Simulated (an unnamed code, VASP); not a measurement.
# Cross-check of MoSe2 between VASP and the unnamed code, part 2 of 2

Aim: how closely do two programs agree when they are given the same cell, functional and k mesh? The cell is taken from a series of runs on this material, whose earlier steps may have relaxed, scaled, displaced or heated it; both programs get it as it stands.

VASP 6.6.1 and the unnamed code.

So far: The starting structure; the unnamed code: zone-centre phonons, PBE with D3(BJ).

## (3) VASP: zone-centre phonons, PBE with D3(BJ)

Level of this step: PBE with D3(BJ), no spin polarisation; plane waves and PAW (Se, Mo_sv) (VASP).

The same cell, functional and mesh now go to VASP, with its own data sets.

Lines of VASP's logs that name or quote its potential files are left out.

INCAR reads:

```
SYSTEM = MoSe2
PREC = Accurate
ENCUT = 500
EDIFF = 1E-08
NELM = 120
ISMEAR = 0
SIGMA = 0.01
LREAL = .FALSE.
ALGO = Normal
GGA = PE
IVDW = 12
NBANDS = 32
LASPH = .TRUE.
LORBIT = 11
LWAVE = .FALSE.
LCHARG = .FALSE.
ISIF = 2
IBRION = 6
NFREE = 2
POTIM = 0.015
NSW = 1
GGA_COMPAT = .FALSE.
EFERMI = MIDGAP
KPAR = 2
```

POSCAR reads:

```
MoSe2
1.0
    3.2711851461      0.0000000000      0.0000000000
   -1.6355925731      2.8329294370      0.0000000000
    0.0000000000      0.0000000000     12.6475845933
Se Mo
4 2
Direct
    0.3333333333      0.6666666667      0.6176024512
    0.6666666667      0.3333333333      0.1176024512
    0.3333333333      0.6666666667      0.8823975488
    0.6666666667      0.3333333333      0.3823975488
    0.3333333333      0.6666666667      0.2500000000
    0.6666666667      0.3333333333      0.7500000000
```

KPOINTS reads:

```
Automatic mesh
0
Gamma
12 12 3
0 0 0
```

The projector-augmented-wave data sets are Se and Mo_sv (PBE family, release 64).

Command:

```console
> mpirun -np 2 vasp_std
```

Numbers of over 12 decimals in the logs are rounded to 6 here.

The log of the run:

```text
[banner, memory and clock lines left out]
running    2 mpi-ranks, on    1 nodes
 distrk:  each k-point on    1 cores,    2 groups
 distr:  one band on    1 cores,    1 groups

 POSCAR found type information on POSCAR SeMo
 POSCAR found :  2 types and       6 ions
 LDA part: xc-table for (Slater+PW92), standard interpolation
 POSCAR, INCAR and KPOINTS ok, starting setup
 FFT: planning ... GRIDC
 FFT: planning ... GRID_SOFT
 FFT: planning ... GRID
 WAVECAR not read
 entering main loop
       N       E                     dE             d eps       ncg     rms          rms(c)
DAV:   1     0.425910785455E+03    0.42591E+03   -0.28552E+04  2744   0.148E+03
DAV:   2    -0.188185552731E+02   -0.44473E+03   -0.43386E+03  3016   0.371E+02
DAV:   3    -0.412604790029E+02   -0.22442E+02   -0.22248E+02  3088   0.720E+01
DAV:   4    -0.416815616677E+02   -0.42108E+00   -0.41996E+00  2888   0.967E+00
DAV:   5    -0.416909070833E+02   -0.93454E-02   -0.93412E-02  3184   0.127E+00    0.254E+01
DAV:   6    -0.404902141613E+02    0.12007E+01   -0.13614E+01  2624   0.198E+01    0.759E+00
DAV:   7    -0.401471079148E+02    0.34311E+00   -0.89870E+00  2688   0.140E+01    0.673E+00
DAV:   8    -0.397753161934E+02    0.37179E+00   -0.14133E+00  2960   0.627E+00    0.177E+00
DAV:   9    -0.397810865808E+02   -0.57704E-02   -0.13613E-01  3096   0.179E+00    0.101E+00
DAV:  10    -0.397760113952E+02    0.50752E-02   -0.28538E-02  2976   0.996E-01    0.137E-01
DAV:  11    -0.397762542026E+02   -0.24281E-03   -0.11172E-03  3040   0.176E-01    0.551E-02
DAV:  12    -0.397762399112E+02    0.14291E-04   -0.24175E-04  3016   0.894E-02    0.161E-02
DAV:  13    -0.397762541957E+02   -0.14284E-04   -0.38897E-05  2920   0.329E-02    0.143E-02
DAV:  14    -0.397762545397E+02   -0.34401E-06   -0.86958E-06  3144   0.154E-02    0.231E-03
DAV:  15    -0.397762546063E+02   -0.66553E-07   -0.30450E-07  2640   0.264E-03    0.329E-03
DAV:  16    -0.397762545980E+02    0.82218E-08   -0.17331E-07  3160   0.223E-03    0.318E-04
DAV:  17    -0.397762545906E+02    0.74633E-08   -0.61519E-09  1904   0.387E-04
   1 F= -.42681474E+02 E0= -.42681474E+02  d E =0.000000E+00
[... from here on, the cycles between the ionic steps are left out ...]
   2 F= -.42680517E+02 E0= -.42680517E+02  d E =0.000000E+00
   3 F= -.42680517E+02 E0= -.42680517E+02  d E =0.000000E+00
   4 F= -.42679142E+02 E0= -.42679142E+02  d E =0.000000E+00
   5 F= -.42680319E+02 E0= -.42680319E+02  d E =0.000000E+00
   6 F= -.42679479E+02 E0= -.42679479E+02  d E =0.000000E+00
   7 F= -.42679479E+02 E0= -.42679479E+02  d E =0.000000E+00
   8 F= -.42678444E+02 E0= -.42678444E+02  d E =0.000000E+00
 Finite differences progress:
  Degree of freedom:   4/  4
  Displacement:        1/  2
  Total:               7/  8
 bond charge predicted
       N       E                     dE             d eps       ncg     rms          rms(c)
DAV:   1    -0.397599886004E+02    0.13230E-01   -0.54894E+00  3200   0.157E+01    0.322E-01
DAV:   2    -0.397734956024E+02   -0.13507E-01   -0.14336E-01  3720   0.235E+00    0.130E-01
DAV:   3    -0.397732022188E+02    0.29338E-03   -0.18933E-03  4096   0.269E-01    0.718E-02
DAV:   4    -0.397732135295E+02   -0.11311E-04   -0.69706E-04  3912   0.133E-01    0.376E-02
DAV:   5    -0.397732166205E+02   -0.30910E-05   -0.87063E-05  4136   0.516E-02    0.250E-02
DAV:   6    -0.397732182364E+02   -0.16159E-05   -0.13786E-05  4136   0.228E-02    0.117E-02
DAV:   7    -0.397732186111E+02   -0.37470E-06   -0.34375E-06  4208   0.106E-02    0.329E-03
DAV:   8    -0.397732185653E+02    0.45852E-07   -0.10346E-06  3976   0.599E-03    0.111E-03
DAV:   9    -0.397732185674E+02   -0.21373E-08   -0.88195E-08  3872   0.168E-03
   9 F= -.42678444E+02 E0= -.42678444E+02  d E =0.000000E+00
 Finite differences progress:
  Degree of freedom:   4/  4
  Displacement:        2/  2
  Total:               8/  8
```

Hardware: 2 MPI ranks of AMD EPYC 7R43 (Zen 3), shared host.

From OUTCAR (step 3):

```text
ion  position               nearest neighbor table
   1  0.333  0.667  0.618-   6 2.52   6 2.52   6 2.52
   2  0.667  0.333  0.118-   5 2.52   5 2.52   5 2.52
   3  0.333  0.667  0.882-   6 2.52   6 2.52   6 2.52
   4  0.667  0.333  0.382-   5 2.52   5 2.52   5 2.52
   5  0.333  0.667  0.250-   2 2.52   4 2.52   2 2.52   4 2.52   2 2.52   4 2.52
   6  0.667  0.333  0.750-   1 2.52   3 2.52   1 2.52   3 2.52   1 2.52   3 2.52

  LATTYP: Found a hexagonal cell.
 ALAT       =     3.2711851461
 C/A-ratio  =     3.8663615871

 Subroutine GETGRP returns: Found 24 space group operations
 (whereof 12 operations were pure point group operations)

The static configuration has the point symmetry D_3d.
 The point group associated with its full space group is D_6h.

 Found     38 irreducible k-points:

   k-points           NKPTS =     38   k-points in BZ     NKDIM =     38   number of bands    NBANDS=     32

   dimension x,y,z NGX =    24 NGY =   24 NGZ =   96
   dimension x,y,z NGXF=    48 NGYF=   48 NGZF=  192

   ENCUT  =  500.0 eV  36.75 Ry    6.06 a.u.   5.96  5.96 23.06*2*pi/ulx,y,z

   NELECT =      52.0000    total number of electrons

 k-points in reciprocal lattice and weights: Automatic mesh
   0.00000000  0.00000000  0.00000000       0.002
   0.08333333  0.00000000  0.00000000       0.014
   0.16666667  0.00000000  0.00000000       0.014
   0.25000000  0.00000000  0.00000000       0.014
   0.33333333  0.00000000  0.00000000       0.014
   0.41666667  0.00000000  0.00000000       0.014
   0.50000000  0.00000000  0.00000000       0.007
   0.08333333  0.08333333  0.00000000       0.014
   0.16666667  0.08333333  0.00000000       0.028
[...]
0.33333333  0.25000000  0.33333333       0.056
   0.33333333  0.33333333  0.33333333       0.009

 Edisp (eV)   -2.90523

 average (electrostatic) potential at core
       1 -51.6911       2 -51.6895       3 -51.6876       4 -51.6898       5 -75.0895
       6 -75.0895

 E-fermi :   7.2386

 k-point     1 :       0.0000    0.0000    0.0000
  band No.  band energies     occupation
    ...
     22       5.3742      2.00000
     23       5.3742      2.00000
     24       5.6325      2.00000
     25       6.2281      2.00000
     26       6.8740      2.00000
     27       9.3178      0.00000
     28       9.3178      0.00000
     29       9.4092      0.00000
     30       9.4092      0.00000
     31       9.4689      0.00000
    ...

 k-point     2 :       0.0833    0.0000    0.0000
  band No.  band energies     occupation
    ...
     22       5.2163      2.00000
     23       5.3605      2.00000
     24       5.6623      2.00000
     25       6.3400      2.00000
     26       6.6898      2.00000
     27       9.1138      0.00000
     28       9.1400      0.00000
     29       9.2088      0.00000
     30       9.2842      0.00000
     31       9.3108      0.00000
    ...

 k-point     3 :       0.1667    0.0000    0.0000
  band No.  band energies     occupation
    ...
     22       4.8479      2.00000
     23       5.1728      2.00000
     24       5.6835      2.00000
     25       6.0808      2.00000
     26       6.1715      2.00000
     27       8.4143      0.00000
     28       8.7761      0.00000
     29       8.9169      0.00000
     30       9.0010      0.00000
     31       9.2131      0.00000
    ...

  FREE ENERGIE OF THE ION-ELECTRON SYSTEM (eV)
  ---------------------------------------------------
  free  energy   TOTEN  =       -42.6784438992 eV

  energy  without entropy=      -42.6784438992  energy(sigma->0) =      -42.67844390

 Eigenvectors and eigenvalues of the dynamical matrix
 ----------------------------------------------------

   1 f  =   10.559191 THz    66.345355 2PiTHz  352.216707 cm-1    43.669286 meV
             X         Y         Z           dx          dy          dz
     -0.000000  1.888620  7.811179    -0.000000   -0.000000   -0.310672
      1.635593  0.944310  1.487387    -0.000000   -0.000000    0.310672
     -0.000000  1.888620 11.160198    -0.000000   -0.000000   -0.310672
      1.635593  0.944310  4.836405     0.000000   -0.000000    0.310672
     -0.000000  1.888620  3.161896    -0.000000   -0.000000   -0.554044
      1.635593  0.944310  9.485688     0.000000    0.000000    0.554044

   2 f  =   10.434273 THz    65.560473 2PiTHz  348.049893 cm-1    43.152667 meV
             X         Y         Z           dx          dy          dz
     -0.000000  1.888620  7.811179    -0.000000    0.000000    0.307372
      1.635593  0.944310  1.487387    -0.000000    0.000000    0.307372
     -0.000000  1.888620 11.160198    -0.000000    0.000000    0.307372
      1.635593  0.944310  4.836405     0.000000    0.000000    0.307372
     -0.000000  1.888620  3.161896    -0.000000   -0.000000   -0.557714
      1.635593  0.944310  9.485688     0.000000   -0.000000   -0.557714

   3 f  =    8.504320 THz    53.434218 2PiTHz  283.673576 cm-1    35.171025 meV
             X         Y         Z           dx          dy          dz
     -0.000000  1.888620  7.811179     0.227688   -0.206425    0.000000
      1.635593  0.944310  1.487387     0.227688   -0.206425    0.000000
     -0.000000  1.888620 11.160198     0.227688   -0.206425   -0.000000
      1.635593  0.944310  4.836405     0.227688   -0.206425   -0.000000
     -0.000000  1.888620  3.161896    -0.413216    0.374628    0.000000
      1.635593  0.944310  9.485688    -0.413216    0.374628   -0.000000

   4 f  =    8.504320 THz    53.434218 2PiTHz  283.673576 cm-1    35.171025 meV
             X         Y         Z           dx          dy          dz
     -0.000000  1.888620  7.811179    -0.206425   -0.227688    0.000000
      1.635593  0.944310  1.487387    -0.206425   -0.227688    0.000000
     -0.000000  1.888620 11.160198    -0.206425   -0.227688   -0.000000
      1.635593  0.944310  4.836405    -0.206425   -0.227688   -0.000000
     -0.000000  1.888620  3.161896     0.374628    0.413216   -0.000000
      1.635593  0.944310  9.485688     0.374628    0.413216   -0.000000

   5 f  =    8.495668 THz    53.379855 2PiTHz  283.384971 cm-1    35.135243 meV
             X         Y         Z           dx          dy          dz
     -0.000000  1.888620  7.811179     0.227298   -0.206071   -0.000000
      1.635593  0.944310  1.487387    -0.227298    0.206071   -0.000000
     -0.000000  1.888620 11.160198     0.227298   -0.206071    0.000000
      1.635593  0.944310  4.836405    -0.227298    0.206071    0.000000
     -0.000000  1.888620  3.161896     0.413647   -0.375017    0.000000
      1.635593  0.944310  9.485688    -0.413647    0.375017   -0.000000

   6 f  =    8.495668 THz    53.379855 2PiTHz  283.384971 cm-1    35.135243 meV
             X         Y         Z           dx          dy          dz
     -0.000000  1.888620  7.811179     0.206071    0.227298    0.000000
      1.635593  0.944310  1.487387    -0.206071   -0.227298    0.000000
     -0.000000  1.888620 11.160198     0.206071    0.227298   -0.000000
      1.635593  0.944310  4.836405    -0.206071   -0.227298   -0.000000
     -0.000000  1.888620  3.161896     0.375017    0.413647    0.000000
      1.635593  0.944310  9.485688    -0.375017   -0.413647    0.000000

   7 f  =    7.386276 THz    46.409343 2PiTHz  246.379661 cm-1    30.547171 meV
             X         Y         Z           dx          dy          dz
     -0.000000  1.888620  7.811179    -0.000000   -0.000000   -0.500000
      1.635593  0.944310  1.487387     0.000000   -0.000000   -0.500000
     -0.000000  1.888620 11.160198    -0.000000    0.000000    0.500000
      1.635593  0.944310  4.836405     0.000000   -0.000000    0.500000
     -0.000000  1.888620  3.161896    -0.000000    0.000000   -0.000000
      1.635593  0.944310  9.485688    -0.000000   -0.000000   -0.000000

   8 f  =    7.171591 THz    45.060438 2PiTHz  239.218541 cm-1    29.659306 meV
             X         Y         Z           dx          dy          dz
     -0.000000  1.888620  7.811179     0.000000   -0.000000    0.500000
      1.635593  0.944310  1.487387     0.000000    0.000000   -0.500000
     -0.000000  1.888620 11.160198     0.000000   -0.000000   -0.500000
      1.635593  0.944310  4.836405    -0.000000    0.000000    0.500000
     -0.000000  1.888620  3.161896     0.000000   -0.000000   -0.000000
      1.635593  0.944310  9.485688    -0.000000    0.000000   -0.000000

   9 f  =    5.051736 THz    31.740990 2PiTHz  168.507759 cm-1    20.892290 meV
             X         Y         Z           dx          dy          dz
     -0.000000  1.888620  7.811179    -0.370427    0.335833    0.000000
      1.635593  0.944310  1.487387    -0.370427    0.335833   -0.000000
     -0.000000  1.888620 11.160198     0.370427   -0.335833   -0.000000
      1.635593  0.944310  4.836405     0.370427   -0.335833    0.000000
     -0.000000  1.888620  3.161896     0.000000    0.000000    0.000000
      1.635593  0.944310  9.485688    -0.000000   -0.000000    0.000000

  10 f  =    5.051736 THz    31.740990 2PiTHz  168.507759 cm-1    20.892290 meV
             X         Y         Z           dx          dy          dz
     -0.000000  1.888620  7.811179    -0.335833   -0.370427    0.000000
      1.635593  0.944310  1.487387    -0.335833   -0.370427    0.000000
     -0.000000  1.888620 11.160198     0.335833    0.370427   -0.000000
      1.635593  0.944310  4.836405     0.335833    0.370427    0.000000
     -0.000000  1.888620  3.161896    -0.000000    0.000000    0.000000
      1.635593  0.944310  9.485688    -0.000000    0.000000    0.000000

  11 f  =    4.975529 THz    31.262168 2PiTHz  165.965767 cm-1    20.577123 meV
             X         Y         Z           dx          dy          dz
     -0.000000  1.888620  7.811179     0.370424   -0.335836   -0.000000
      1.635593  0.944310  1.487387    -0.370424    0.335836    0.000000
     -0.000000  1.888620 11.160198    -0.370424    0.335836    0.000000
      1.635593  0.944310  4.836405     0.370424   -0.335836   -0.000000
     -0.000000  1.888620  3.161896     0.000000    0.000000    0.000000
      1.635593  0.944310  9.485688     0.000000   -0.000000    0.000000

  12 f  =    4.975529 THz    31.262168 2PiTHz  165.965767 cm-1    20.577123 meV
             X         Y         Z           dx          dy          dz
     -0.000000  1.888620  7.811179     0.335836    0.370424    0.000000
      1.635593  0.944310  1.487387    -0.335836   -0.370424   -0.000000
     -0.000000  1.888620 11.160198    -0.335836   -0.370424   -0.000000
      1.635593  0.944310  4.836405     0.335836    0.370424    0.000000
     -0.000000  1.888620  3.161896     0.000000   -0.000000    0.000000
      1.635593  0.944310  9.485688    -0.000000   -0.000000    0.000000

  13 f  =    1.657335 THz    10.413340 2PiTHz   55.282730 cm-1     6.854182 meV
             X         Y         Z           dx          dy          dz
     -0.000000  1.888620  7.811179     0.000000   -0.000000    0.391769
      1.635593  0.944310  1.487387    -0.000000    0.000000   -0.391769
     -0.000000  1.888620 11.160198     0.000000   -0.000000    0.391769
      1.635593  0.944310  4.836405    -0.000000    0.000000   -0.391769
     -0.000000  1.888620  3.161896    -0.000000    0.000000   -0.439357
      1.635593  0.944310  9.485688     0.000000   -0.000000    0.439357
    [... 42 further lines ...]
      1.635593  0.944310  4.836405    -0.381492    0.100053    0.000000
     -0.000000  1.888620  3.161896    -0.420415    0.110261    0.000000
      1.635593  0.944310  9.485688    -0.420415    0.110261    0.000000

 ELASTIC MODULI CONTR FROM IONIC RELAXATION (kBar)
 Direction    XX          YY          ZZ          XY          YZ          ZX
 --------------------------------------------------------------------------------
 XX        -369.2561   -207.7768   -767.0580      0.0000      0.0000     -0.0000
 YY        -207.7768   -369.2561   -767.0580      0.0000     -0.0000     -0.0000
 ZZ        -767.0580   -767.0580  -2039.3220      0.0000      0.0000     -0.0000
 XY           0.0000      0.0000      0.0000    -80.7397     -0.0000      0.0000
 YZ          -0.0000     -0.0000      0.0000      0.0000  -1073.3873      0.0000
 ZX           0.0000     -0.0000     -0.0000     -0.0000      0.0000  -1073.3853
 --------------------------------------------------------------------------------

 total charge
# of ion       s       p       d       tot
------------------------------------------
    1        1.481   2.332   0.067   3.879
    2        1.481   2.332   0.067   3.879
    3        1.481   2.332   0.067   3.879
    4        1.481   2.332   0.067   3.879
    5        2.275   6.188   3.963  12.427
    6        2.275   6.188   3.963  12.427
--------------------------------------------------
tot         10.475  21.703   8.193  40.371

[... 1 further part left out ...]
```

CONTCAR:

```
MoSe2
   1.00000000000000
     3.2711851461000001    0.0000000000000000    0.0000000000000000
    -1.6355925731000001    2.8329294370000002    0.0000000000000000
     0.0000000000000000    0.0000000000000000   12.6475845932999995
  Se              Mo
     4     2
Direct
     0.3333333332999970    0.6666666667000030    0.6176024511999998
     0.6666666667000030    0.3333333332999970    0.1176024511999998
     0.3333333332999970    0.6666666667000030    0.8823975488000002
     0.6666666667000030    0.3333333332999970    0.3823975488000002
     0.3333333332999970    0.6666666667000029    0.2488140027932332
     0.6666666667000030    0.3333333332999970    0.7500000000000000
```

Levels, forces or a CONTCAR printed for this step are those of its last displaced cell, not of the structure at rest.

## (4) Differences

Known differences besides the potentials themselves: fixed occupations in the unnamed code, narrow Gaussian smearing in VASP; the data sets hold 92 valence electrons in the unnamed code (on its PAW soft_1 files) and 52 in VASP; the cutoff is 420 eV in the unnamed code and 500 eV in VASP; the unnamed code takes the dispersion share of the force constants at frozen C6 weights, VASP differentiates the full forces; VASP uses finite displacements, the unnamed code perturbation theory. Total energies have different zeros and are not compared.

Both answers:

| quantity | unnamed code | VASP | difference |
| --- | --- | --- | --- |
| optical mode 1 to 2 (cm⁻¹) | 31.9 | 32.0 | -0.1 |
| optical mode 3 (cm⁻¹) | 55.1 | 55.3 | -0.38 % |
| optical mode 4 to 5 (cm⁻¹) | 165.7 | 166.0 | -0.15 % |
| optical mode 6 to 7 (cm⁻¹) | 168.3 | 168.5 | -0.15 % |
| optical mode 8 (cm⁻¹) | 238.4 | 239.2 | -0.33 % |
| optical mode 9 (cm⁻¹) | 245.6 | 246.4 | -0.32 % |
| optical mode 10 to 11 (cm⁻¹) | 283.0 | 283.4 | -0.13 % |
| optical mode 12 to 13 (cm⁻¹) | 283.3 | 283.7 | -0.14 % |
| optical mode 14 (cm⁻¹) | 347.0 | 348.0 | -0.31 % |
| optical mode 15 (cm⁻¹) | 351.1 | 352.2 | -0.32 % |

Modes are paired by rising frequency, not by their patterns, so a pair may set unlike modes beside each other; they are those without the splitting of longitudinal modes.

## (5) Results

```yaml
r_m_s_difference_of_the_optical_zone_centre_modes_each_program_s_sorted_by_frequency_zone_centre_phonons_pbe_with_d3_bj: 0.56 cm⁻¹
```

The r.m.s. difference of the optical zone-centre modes, each program's sorted by frequency is 0.56 cm⁻¹ (zone-centre phonons, PBE with D3(BJ)). The data sets hold unlike numbers of valence electrons (92 in the unnamed code and 52 in VASP), so part of the differences may come from the potentials. Such differences can come from data sets, numerical settings and the points named under the comparisons, not from the functional's error against experiment.

[Lines on the potential files, build, host, timing and source positions are cut from VASP's logs without a mark.]

[Logs are printed without paths, hosts, clocks, repeated set-up lines and the standing remarks that a program may print on its own settings, such as how far it seeks lower states.]

[Hosts, paths, dates, database ids (printed as entryN), source tags and the programs' standing remarks are cut or masked in the printed files.]

[VASP runs that did not converge can be left out without a line of their own.]
